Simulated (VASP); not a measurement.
# In8Bi8HO24 (a cell with a defect) in VASP: single point with r2SCAN

Aim: the single point of In8Bi8HO24 (a cell with a defect) with r2SCAN.

All numbers are computed with VASP 6.6.1; they aren't measurements. Logs are shortened: lines on timing, memory, paths and dates and some standing lists are left out, and cuts for length are marked.

## (1) The cell of the first run

The cell holds a defect, 41 atoms: a = 8.198 Å, b = 8.198 Å, c = 8.436 Å, α = 90.00°, β = 90.00°, γ = 93.35°.

## (2) Single point, r2SCAN

File POSCAR:

```
In8Bi8HO24
1.0
    5.9641635700      5.6249367400      0.0000000000
   -5.9641635700      5.6249367400      0.0000000000
    0.0000000000      0.0000000000      8.4359527600
In Bi O H
8 8 24 1
Direct
    0.2551999700      0.7451295100      0.4814761500
    0.7507912100      0.2394648200      0.4823862400
    0.2512728300      0.7583865300      0.9755528400
    0.7382667500      0.2663225500      1.0092527600
    0.2471620400      0.2533365200      0.9856110600
    0.7514397700      0.7619396000      0.9774859600
    0.2583361900      0.2527574700      0.4808254700
    0.7535128000      0.7432342800      0.4789207100
    0.4629499200      0.5356936400      0.2019139000
    0.9786115700      0.0291514100      0.2173191100
    0.4666182100      0.0291118600      0.2071409100
    0.9776669400      0.5406984900      0.1997082600
    0.0229467400      0.4420343200      0.7097703900
    0.5304525900      0.9644842200      0.7038551900
    0.0335537800      0.9608569000      0.6856194700
    0.5262288500      0.4701272500      0.7079103400
    0.3091270400      0.5065357800      0.5683445800
    0.8059711000     -0.0060029100      0.5433949800
    0.2861238000      0.8328447200      0.7344787000
    0.8081350000      0.2519627200      0.7594057100
    0.2259701400      0.6775272100      0.2374943400
    0.7185540200      0.1639618500      0.2425804600
    0.1681497000      1.0011440700      0.4599323000
    0.6862902300      0.4897166800      0.4991029500
    0.4935686600      0.1699676400      0.9843562800
    1.0004686100      0.6744640100      0.9757432300
    0.0045491500      0.3285667900      0.4782067500
    0.5056587800      0.8307970700      0.4741560700
    0.3375612600      0.5093513000      0.9751764900
    0.8277438800      0.0187999000      0.9424302900
    0.3237854600      0.2906880200      0.2399545200
    0.8322823700      0.7927005000      0.2338952700
    0.1987768000      0.9989964900      0.0614500200
    0.7043524100      0.5108244700      0.0618962900
    0.4996937300      0.2014279700      0.5583450400
    1.0038809600      0.7137127600      0.5604666700
    0.1839922900      0.2351911100      0.7398417900
    0.6663682800      0.7181057000      0.7394529700
    0.0026464000      0.3106262000      0.0598933100
    0.5052819800      0.8068019100      0.0585194200
   -0.1702973000      0.1221859100      0.8298427400
```

File INCAR.step1:

```
SYSTEM = In8Bi8HO24
ALGO     = Normal         ! electronic algorithm
EDIFF    = 1E-4           ! SCF threshold, eV
ENCUT    = 520            ! plane-wave cutoff, eV
GGA      = PE             ! functional
ISMEAR   = 0              ! smearing method
KPAR     = 2            
LASPH    = .True.         ! aspherical terms in the spheres
LCHARG   = .False.        ! write CHGCAR
LREAL    = Auto         
LWAVE    = .True.         ! write WAVECAR
NBANDS   = 210            ! bands
NCORE    = 2            
NELECT   = 368.0        
NELM     = 60             ! most SCF steps
PREC     = Accurate       ! precision mode
SIGMA    = 0.01           ! smearing width, eV
```

File INCAR.step2:

```
SYSTEM = In8Bi8HO24
ALGO     = Normal         ! electronic algorithm
EDIFF    = 1E-7           ! SCF threshold, eV
ENCUT    = 520            ! plane-wave cutoff, eV
ISIF     = 2              ! what is computed and relaxed
ISMEAR   = 0              ! smearing method
ISTART   = 1            
KPAR     = 2            
LASPH    = .True.         ! aspherical terms in the spheres
LCHARG   = .False.        ! write CHGCAR
LMIXTAU  = .True.       
LREAL    = Auto         
LWAVE    = .False.        ! write WAVECAR
METAGGA  = R2SCAN         ! meta-GGA
NBANDS   = 210            ! bands
NCORE    = 2            
NELECT   = 368.0        
NELM     = 60             ! most SCF steps
PREC     = Accurate       ! precision mode
SIGMA    = 0.01           ! smearing width, eV
```

File KPOINTS:

```
Automatic mesh
0
Gamma
  2 2 2
  0.5 0.5 0.5
```

Potentials or basis: VASP PAW PBE potentials, release 64 (In_d, Bi_d, O, H).

Run with:

```sh
> cat potpaw_PBE.64/In_d/POTCAR potpaw_PBE.64/Bi_d/POTCAR potpaw_PBE.64/O/POTCAR potpaw_PBE.64/H/POTCAR > POTCAR
> cp INCAR.step1 INCAR
> mpirun -np 4 vasp_std > vasp.out
> cp INCAR.step2 INCAR
> mpirun -np 4 vasp_std > vasp.out
```

OUTCAR:

```text
SYSTEM = In8Bi8HO24
   EDIFF = 1E-7
   ENCUT = 520
   ISIF = 2
   ISMEAR = 0
   ISTART = 1
   LASPH = .True.
   LREAL = Auto
   METAGGA = R2SCAN
   NELECT = 368.0
   NELM = 60
   PREC = Accurate

 ion  position               nearest neighbor table
   1  0.255  0.745  0.481-  28 2.13  21 2.14  17 2.16  36 2.17  19 2.26  23 2.26  15 3.13  14 3.37
                             9 3.43  13 3.60  12 3.63  11 3.65  16 3.78
   2  0.751  0.239  0.482-  22 2.13  18 2.15  24 2.15  35 2.16  27 2.16  20 2.38  13 3.31  16 3.32
                            14 3.37  10 3.44  11 3.65  15 3.76  12 3.84   4 4.00
   3  0.251  0.758  0.976-  26 2.13  19 2.14  33 2.17  29 2.20  40 2.21  21 2.31   9 3.22  12 3.37
                            11 3.38  15 3.50  14 3.59  10 3.83  13 3.83
   4  0.738  0.266  0.009-  41 2.09  34 2.09  25 2.12  22 2.14  20 2.19  39 2.22  30 2.27  12 3.31
                            11 3.32  10 3.35  16 3.55   9 3.63  13 3.68  14 3.89   2 4.00
   5  0.247  0.253  0.986-  37 2.14  25 2.17  39 2.18  29 2.19  33 2.19  31 2.25  11 3.24   9 3.37
                            13 3.39  10 3.40  16 3.66  12 3.78  15 3.84
   6  0.751  0.762  0.977-  38 2.15  30 2.18  40 2.18  34 2.19  26 2.20  32 2.27  12 3.26  14 3.42
                            10 3.45   9 3.48  15 3.69  16 3.71  11 3.82
   7  0.258  0.253  0.481-  31 2.12  35 2.15  23 2.16  27 2.21  17 2.22  37 2.27  13 3.20  16 3.35
                            15 3.40  11 3.46  10 3.62   9 3.64  14 3.84
   8  0.754  0.743  0.479-  24 2.13  18 2.15  36 2.19  28 2.19  32 2.20  38 2.32  14 3.26  15 3.32
                            16 3.42  12 3.47  10 3.64   9 3.68  13 3.93
   9  0.463  0.536  0.202-  29 2.18  31 2.27  34 2.32  21 2.34  40 2.54   3 3.22   5 3.37   1 3.43
                             6 3.48   4 3.63   7 3.64   8 3.68
  10  0.979  0.029  0.217-  32 2.22  33 2.26  22 2.47  23 2.59  30 2.63  39 2.66   4 3.35   5 3.40
                             2 3.44   6 3.45   7 3.62   8 3.64   3 3.83
  11  0.467  0.029  0.207-  25 2.21  40 2.25  22 2.30  33 2.52  31 2.52  28 2.81   5 3.24   4 3.32
                             3 3.38   7 3.46   1 3.65   2 3.65   6 3.82
  12  0.978  0.541  0.200-  26 2.19  39 2.24  21 2.29  32 2.46  34 2.52  27 2.94   6 3.26   4 3.31
                             3 3.37   8 3.47   1 3.63   5 3.78   2 3.84
  13  0.023  0.442  0.710-  27 2.17  37 2.22  20 2.32  36 2.57  17 2.66   7 3.20   2 3.31   5 3.39
[... 5 lines left out ...]
  16  0.526  0.470  0.708-  17 2.17  24 2.20  38 2.29  35 2.54  29 2.76   2 3.32   7 3.35   8 3.42
                             4 3.55   5 3.66   6 3.71   1 3.78
  17  0.309  0.507  0.568-   1 2.16  16 2.17   7 2.22  13 2.66
  18  0.806  0.994  0.543-   8 2.15   2 2.15  15 2.25  14 2.63
  19  0.286  0.833  0.734-   3 2.14  14 2.23   1 2.26  15 2.41
  20  0.808  0.252  0.759-  41 1.24   4 2.19  13 2.32   2 2.38
  21  0.226  0.678  0.237-   1 2.14  12 2.29   3 2.31   9 2.34
  22  0.719  0.164  0.243-   2 2.13   4 2.14  11 2.30  10 2.47
  23  0.168  0.001  0.460-   7 2.16  15 2.22   1 2.26  10 2.59
  24  0.686  0.490  0.499-   8 2.13   2 2.15  16 2.20
  25  0.494  0.170  0.984-   4 2.12   5 2.17  11 2.21  14 2.93
  26  0.000  0.674  0.976-   3 2.13  12 2.19   6 2.20
  27  0.005  0.329  0.478-   2 2.16  13 2.17   7 2.21  12 2.94
  28  0.506  0.831  0.474-   1 2.13   8 2.19  14 2.23  11 2.81
[... 228 lines left out ...]
     AMIX_MAG =   1.60;   BMIX_MAG =  1.00
  volume/ion in A,a.u.               =      13.81        93.16
  Fermi-wavevector in a.u.,A,eV,Ry     =   1.418231  2.680068 27.366478  2.011379
  Thomas-Fermi vector in A             =   2.539378
   LORBIT       =      0    0 simple, 1 ext, 2 COOP (PROOUT), +10 PAW based schemes
   METAGGA = R2SCAN    functional components
   LHFCALC =     F    Hartree Fock is set to
   AEXX    =    0.0000 exact exchange contribution
   IVDW    =     0    specifies the selected vdW correction
   LEPSILON=     F    determine dielectric tensor
   LRPA    =     F    only Hartree local field effects (RPA)
 non-spin polarized calculation
 Gauss-broadening in eV      SIGMA  =   0.01
  energy-cutoff  :      520.00
  volume of cell :      566.02
 maximum number of plane-waves:     15259
 NGX is ok and might be reduce to    64
   NGX = 31   NGY = 31   NGZ = 31

 number of electron     368.0000006 magnetization

 Free energy of the ion-electron system (eV)
  ---------------------------------------------------
  ext. energy  EPLUGINS =         0.00000000
  ---------------------------------------------------
  free energy    TOTEN  =      -863.81875950 eV

  energy without entropy =     -863.81875950  energy(sigma->0) =     -863.81875950

 E-fermi :   5.9422     XC(G=0): -11.6793

 val. band max:        5.8873775903   @ k =   0.2500   0.2500   0.2500
 cond. band min:       9.3290613616   @ k =  -0.2500   0.2500   0.2500
 fundamental gap:      3.4416837713
 Fermi energy:         5.9422361313

 k-point     1 :       0.2500    0.2500    0.2500
  band No.  band energies     occupation
      1     -16.8531      2.00000
      2     -16.8230      2.00000
      3     -16.8128      2.00000
      4     -16.8003      2.00000
      5     -16.7712      2.00000
      6     -16.7628      2.00000
[... 785 lines left out ...]
    195      10.9114      0.00000
    196      11.1448      0.00000
 [bands above 196 left out]

------------------------ aborting loop because EDIFF is reached ----------------------------------------

  FORCE on cell =-STRESS in cart. coord.  units (eV):
  Direction    XX          YY          ZZ          XY          YZ          ZX
  --------------------------------------------------------------------------------------
  -------------------------------------------------------------------------------------
  Total       -5.8979140     -6.4663698     -9.7817356      0.4907158      1.7201132     -5.5227501
  in kB      -16.6946645    -18.3037383    -27.6882292      1.3890226      4.8689609    -15.6327236
  external PRESSURE =     -20.8955440 kB  Pullay stress =       0.0000000 kB

 VOLUME and BASIS-vectors are now :
 -----------------------------------------------------------------------------
  energy-cutoff  :      520.00
  volume of cell :      566.02
      direct lattice vectors                 reciprocal lattice vectors
     5.964163570  5.624936740  0.000000000     0.083834052  0.088889889  0.000000000
    -5.964163570  5.624936740  0.000000000    -0.083834052  0.088889889  0.000000000
     0.000000000  0.000000000  8.435952760     0.000000000  0.000000000  0.118540256

 POSITION                                       TOTAL-FORCE (eV/Angst)
 -----------------------------------------------------------------------------------
     -2.92202      5.62679      4.06171         0.006454     -0.026996     -0.046427
      3.04963      5.57013      4.06939         0.040023     -0.028598     -0.012905
     -3.02451      5.67927      8.22972        -0.027163      0.035839     -0.007190
      2.81475      5.65075      0.07806         0.024841      0.034969      0.024602
     -0.03683      2.81527      8.31457        -0.024985     -0.049308     -0.018703
     -0.06262      8.51266      8.24603        -0.010339      0.013663     -0.007684
[... 33 lines left out ...]
     -1.79831      7.38039      0.49367         0.046673      0.000969     -0.015832
      4.21975      5.35431      7.00051         0.025351     -0.012673     -0.035771
 -----------------------------------------------------------------------------------
    total drift:                                0.075231      0.019884     -0.063127

  FREE ENERGIE OF THE ION-ELECTRON SYSTEM (eV)
  ---------------------------------------------------
  free  energy   TOTEN  =      -863.8187594987 eV

  energy  without entropy=     -863.8187594987  energy(sigma->0) =     -863.81875950
```

Run time: 13 min. Hardware: 4 MPI ranks of Intel Xeon Platinum 8559C (Emerald Rapids), shared host; peak memory 0.5 GiB.

What came out:

```
Free energy   : -863.8188 eV
Largest force : 0.177 eV/Å
```

Forces in eV/Å, atoms in the order of the input:
```
In   0.006 -0.027 -0.046
In   0.040 -0.029 -0.013
In  -0.027  0.036 -0.007
In   0.025  0.035  0.025
In  -0.025 -0.049 -0.019
In  -0.010  0.014 -0.008
In   0.007  0.041 -0.030
In   0.042 -0.011 -0.065
Bi   0.013  0.076 -0.032
Bi  -0.099  0.041 -0.051
Bi  -0.038  0.015 -0.026
Bi  -0.040 -0.037 -0.010
Bi  -0.065  0.123 -0.002
Bi   0.003  0.113 -0.065
Bi  -0.020  0.002  0.026
Bi   0.082  0.026  0.077
O   -0.044 -0.041 -0.069
O   -0.034  0.065 -0.002
O    0.020  0.095  0.108
O    0.024 -0.026  0.037
O   -0.015 -0.125  0.123
O   -0.052 -0.096  0.119
O   -0.018 -0.043 -0.077
O   -0.089 -0.019 -0.097
O    0.073 -0.039 -0.086
O    0.066 -0.035 -0.070
O   -0.026  0.049 -0.033
O   -0.070  0.030 -0.059
O    0.072  0.016 -0.073
O    0.081  0.031  0.017
O   -0.061  0.104  0.105
O   -0.026  0.069  0.062
O    0.070 -0.056  0.065
O    0.014 -0.052 -0.004
O   -0.055 -0.060  0.051
O    0.000 -0.076  0.007
O    0.035 -0.099  0.093
O    0.014 -0.110  0.126
O    0.059  0.063 -0.046
O    0.047  0.001 -0.016
H    0.025 -0.013 -0.036
```

Levels at points of the mesh, in eV from the Fermi level:
| k point | band 181 | band 182 | band 183 | band 184 | band 185 | band 186 | band 187 | band 188 |
| --- | --- | --- | --- | --- | --- | --- | --- | --- |
| (0.25, 0.25, 0.25) | -0.33 | -0.20 | -0.14 | -0.05 | 3.46 | 3.57 | 3.75 | 3.84 |

Caveat: the cell carries a net charge on a neutralising background, which shifts energy and pressure; the cell is charged against a uniform background, so pressure and absolute levels hang on convention; the PAW data sets were made with another functional, which shifts forces and pressure a little; spin-orbit coupling is left out, which moves the levels of the heavy elements.
